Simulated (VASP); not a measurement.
# Cs2InBiF6 (Fm-3m) in VASP: notebook, part 2 of 2

VASP 6.6.1. Earlier steps stand in the parts before.

**3. Single point, r2SCAN**

Input file POSCAR:

```
Cs2InBiF6
1.0
    0.0000000000      4.8501811370      4.8501811370
    4.8501811370      0.0000000000      4.8501811370
    4.8501811370      4.8501811370      0.0000000000
Cs In Bi F
2 1 1 6
Direct
    0.7500000000      0.7500000000      0.7500000000
    0.2500000000      0.2500000000      0.2500000000
    0.5000000000      0.5000000000      0.5000000000
    0.0000000000      0.0000000000      0.0000000000
    0.7669411205      0.2330588795      0.2330588795
    0.2330588795      0.2330588795      0.7669411205
    0.2330588795      0.7669411205      0.7669411205
    0.2330588795      0.7669411205      0.2330588795
    0.7669411205      0.2330588795      0.7669411205
    0.7669411205      0.7669411205      0.2330588795
```

Input file INCAR.step1:

```
SYSTEM = Cs2InBiF6
PREC     = Accurate       ! precision mode
ENCUT    = 520            ! plane-wave cutoff, eV
ISMEAR   = 0              ! smearing method
SIGMA    = 0.02           ! smearing width, eV
LREAL    = .False.        ! projectors in reciprocal space
LASPH    = .True.         ! aspherical terms in the spheres
NELM     = 80             ! most SCF steps
NBANDS   = 55             ! bands
GGA      = PE             ! functional
ALGO     = Normal         ! electronic algorithm
EDIFF    = 1E-4           ! SCF threshold, eV
LWAVE    = .True.         ! write WAVECAR
LCHARG   = .False.        ! write CHGCAR
```

Input file INCAR.step2:

```
SYSTEM = Cs2InBiF6
PREC     = Accurate       ! precision mode
ENCUT    = 520            ! plane-wave cutoff, eV
EDIFF    = 1E-7           ! SCF threshold, eV
ISMEAR   = 0              ! smearing method
SIGMA    = 0.02           ! smearing width, eV
LREAL    = .False.        ! projectors in reciprocal space
LASPH    = .True.         ! aspherical terms in the spheres
NELM     = 80             ! most SCF steps
ALGO     = Normal         ! electronic algorithm
ISIF     = 2              ! what is computed and relaxed
LWAVE    = .False.        ! write WAVECAR
LCHARG   = .False.        ! write CHGCAR
METAGGA  = R2SCAN         ! meta-GGA
LMIXTAU  = .True.       
NBANDS   = 55             ! bands
ISTART   = 1
```

Input file KPOINTS:

```
Automatic mesh
0
Gamma
  6 6 6
  0 0 0
```

Potentials or basis: VASP PAW PBE potentials, release 64 (Cs_sv, In_d, Bi_d, F).

Launch:

```sh
$ cat potpaw_PBE.64/Cs_sv/POTCAR potpaw_PBE.64/In_d/POTCAR potpaw_PBE.64/Bi_d/POTCAR potpaw_PBE.64/F/POTCAR > POTCAR
$ cp INCAR.step1 INCAR
$ mpirun -np 1 vasp_std > vasp.out
$ cp INCAR.step2 INCAR
$ mpirun -np 1 vasp_std > vasp.out
```

OUTCAR:

```text
SYSTEM = Cs2InBiF6
   PREC = Accurate
   ENCUT = 520
   EDIFF = 1E-7
   ISMEAR = 0
   LREAL = .False.
   LASPH = .True.
   NELM = 80
   ISIF = 2
   METAGGA = R2SCAN
   ISTART = 1

 ion  position               nearest neighbor table
   1  0.750  0.750  0.750-
   2  0.250  0.250  0.250-
   3  0.500  0.500  0.500-   5 2.59   6 2.59   7 2.59   8 2.59   9 2.59  10 2.59
   4  0.000  0.000  0.000-   5 2.26   6 2.26   7 2.26   8 2.26   9 2.26  10 2.26
   5  0.767  0.233  0.233-   4 2.26   3 2.59
   6  0.233  0.233  0.767-   4 2.26   3 2.59
   7  0.233  0.767  0.767-   4 2.26   3 2.59
[... 1137 lines left out ...]
  in kB        0.4210435      0.4210435      0.4210435      0.0000000     -0.0000000      0.0000000
  external PRESSURE =       0.4210435 kB  Pullay stress =       0.0000000 kB

 VOLUME and BASIS-vectors are now :
 -----------------------------------------------------------------------------
  energy-cutoff  :      520.00
  volume of cell :      228.19
      direct lattice vectors                 reciprocal lattice vectors
     0.000000000  4.850181137  4.850181137    -0.103088933  0.103088933  0.103088933
     4.850181137  0.000000000  4.850181137     0.103088933 -0.103088933  0.103088933
     4.850181137  4.850181137  0.000000000     0.103088933  0.103088933 -0.103088933

 POSITION                                       TOTAL-FORCE (eV/Angst)
 -----------------------------------------------------------------------------------
      7.27527      7.27527      7.27527         0.000000     -0.000000      0.000000
      2.42509      2.42509      2.42509        -0.000000     -0.000000      0.000000
      4.85018      4.85018      4.85018         0.000000     -0.000000      0.000000
      0.00000      0.00000      0.00000         0.000000     -0.000000      0.000000
      2.26076      4.85018      4.85018         0.055636     -0.000000      0.000000
      4.85018      4.85018      2.26076         0.000000     -0.000000      0.055636
      7.43961      4.85018      4.85018        -0.055636     -0.000000      0.000000
      4.85018      2.26076      4.85018         0.000000      0.055636      0.000000
      4.85018      7.43961      4.85018         0.000000     -0.055636      0.000000
      4.85018      4.85018      7.43961         0.000000     -0.000000     -0.055636
 -----------------------------------------------------------------------------------
    total drift:                                0.000000      0.000000      0.000000

  FREE ENERGIE OF THE ION-ELECTRON SYSTEM (eV)
  ---------------------------------------------------
  free  energy   TOTEN  =      -175.3678375454 eV

  energy  without entropy=     -175.3678375454  energy(sigma->0) =     -175.36783755
```

OSZICAR.step1:

```text
N       E                     dE             d eps       ncg     rms          rms(c)
DAV:   1     0.104076020903E+04    0.10408E+04   -0.42150E+04  1760   0.166E+03
DAV:   2     0.116221245754E+03   -0.92454E+03   -0.87911E+03  1927   0.447E+02
DAV:   3    -0.403557710537E+02   -0.15658E+03   -0.15387E+03  2003   0.198E+02
DAV:   4    -0.489621748800E+02   -0.86064E+01   -0.85360E+01  2193   0.506E+01
DAV:   5    -0.492694335519E+02   -0.30726E+00   -0.30699E+00  2433   0.986E+00    0.138E+01
DAV:   6    -0.430863529879E+02    0.61831E+01   -0.22913E+01  2390   0.312E+01    0.532E+00
DAV:   7    -0.432760071168E+02   -0.18965E+00   -0.38745E+00  2314   0.722E+00    0.314E+00
DAV:   8    -0.432261408242E+02    0.49866E-01   -0.23942E-01  2312   0.303E+00    0.121E+00
DAV:   9    -0.432195485648E+02    0.65923E-02   -0.62320E-02  2409   0.202E+00    0.189E-01
DAV:  10    -0.432216031966E+02   -0.20546E-02   -0.89031E-03  2440   0.474E-01    0.100E-01
DAV:  11    -0.432222294385E+02   -0.62624E-03   -0.87128E-04  2216   0.229E-01    0.355E-02
DAV:  12    -0.432222626460E+02   -0.33208E-04   -0.23480E-04  1968   0.888E-02
   1 F= -.43222263E+02 E0= -.43222263E+02  d E =-.165341E-30
```

Run time: 29 min. Hardware: 1 thread of Intel Xeon 8259CL, shared host; peak memory 0.55 GiB.

Results:

```yaml
Free_energy: -175.3678 eV
Pressure: 0.0 GPa
Largest_force: 0.056 eV/Å
Band_gap_on_the_k_mesh: 2.35 eV
```

Forces on the atoms (eV/Å):
```
Cs   0.000  0.000  0.000
Cs   0.000  0.000  0.000
In   0.000  0.000  0.000
Bi   0.000  0.000  0.000
F    0.056  0.000  0.000
F    0.000  0.000  0.056
F   -0.056  0.000  0.000
F    0.000  0.056  0.000
F    0.000 -0.056  0.000
F    0.000  0.000 -0.056
```

Caveat: the PAW data sets were made with another functional, which shifts forces and pressure a little; spin-orbit coupling is left out, which moves the levels of the heavy elements.

**4. Single point, r2SCAN (23.50 Å³/atom)**

This run uses another cell than the first one, of 23.50 Å³/atom.

Input file POSCAR:

```
Cs2InBiF6
1.0
    0.0000000000      4.8982058557      4.8982058557
    4.8982058557      0.0000000000      4.8982058557
    4.8982058557      4.8982058557      0.0000000000
Cs In Bi F
2 1 1 6
Direct
    0.7500000000      0.7500000000      0.7500000000
    0.2500000000      0.2500000000      0.2500000000
    0.5000000000      0.5000000000      0.5000000000
    0.0000000000      0.0000000000      0.0000000000
    0.7684688247      0.2315311753      0.2315311753
    0.2315311753      0.2315311753      0.7684688247
    0.2315311753      0.7684688247      0.7684688247
    0.2315311753      0.7684688247      0.2315311753
    0.7684688247      0.2315311753      0.7684688247
    0.7684688247      0.7684688247      0.2315311753
```

Input file INCAR.step1:

```
  PREC = Accurate
  ENCUT = 520
  ISMEAR = 0
  SIGMA = 0.02
  LREAL = False
  LASPH = True
  NELM = 60
  NBANDS = 55
  GGA = PE
  ALGO = Normal
  EDIFF = 1E-4
  LWAVE = True
  LCHARG = False
```

Input file INCAR.step2:

```
  PREC = Accurate
  ENCUT = 520
  EDIFF = 1E-6
  ISMEAR = 0
  SIGMA = 0.02
  LREAL = False
  LASPH = True
  NELM = 60
  ALGO = Normal
  ISIF = 2
  LWAVE = False
  LCHARG = True
  METAGGA = R2SCAN
  LMIXTAU = True
  LELF = True
  LVHAR = True
  NBANDS = 55
  ISTART = 1
```

Input file KPOINTS:

```
regular mesh
0
Gamma
  6 6 6
```

Launch:

```sh
$ cat potpaw_PBE.64/Cs_sv/POTCAR potpaw_PBE.64/In_d/POTCAR potpaw_PBE.64/Bi_d/POTCAR potpaw_PBE.64/F/POTCAR > POTCAR
$ cp INCAR.step1 INCAR
$ mpirun -np 1 vasp_std > vasp.out
$ cp INCAR.step2 INCAR
$ mpirun -np 1 vasp_std > vasp.out
```

It took 42 min on 1 thread of Intel Xeon 8259CL, shared host; peak memory 0.56 GiB.

Results (log left out):

```yaml
Free_energy: -175.3539 eV
Pressure: -0.8 GPa
Largest_force: 0.054 eV/Å
Band_gap_on_the_k_mesh: 2.54 eV
```

Forces in eV/Å, atoms in the order of the input:
```
Cs   0.000  0.000  0.000
Cs   0.000  0.000  0.000
In   0.000  0.000  0.000
Bi   0.000  0.000  0.000
F    0.054  0.000  0.000
F    0.000  0.000  0.054
F   -0.054  0.000  0.000
F    0.000  0.054  0.000
F    0.000 -0.054  0.000
F    0.000  0.000 -0.054
```

Levels at points of the mesh, in eV from the valence-band top:
```csv
k point,band 41,band 42,band 43,band 44,band 45,band 46,band 47,band 48
"(0.00, 0.00, 0.00)",-4.24,-4.24,-4.24,0.00,2.54,2.54,2.54,4.50
"(0.50, 0.00, 0.00)",-4.32,-4.32,-2.68,-1.40,3.82,3.82,4.18,4.19
"(0.50, 0.50, 0.00)",-4.40,-4.25,-2.53,-0.69,2.87,3.41,3.41,5.06
```

Caveat: the PAW data sets were made with another functional, which shifts forces and pressure a little; spin-orbit coupling is left out, which moves the levels of the heavy elements.
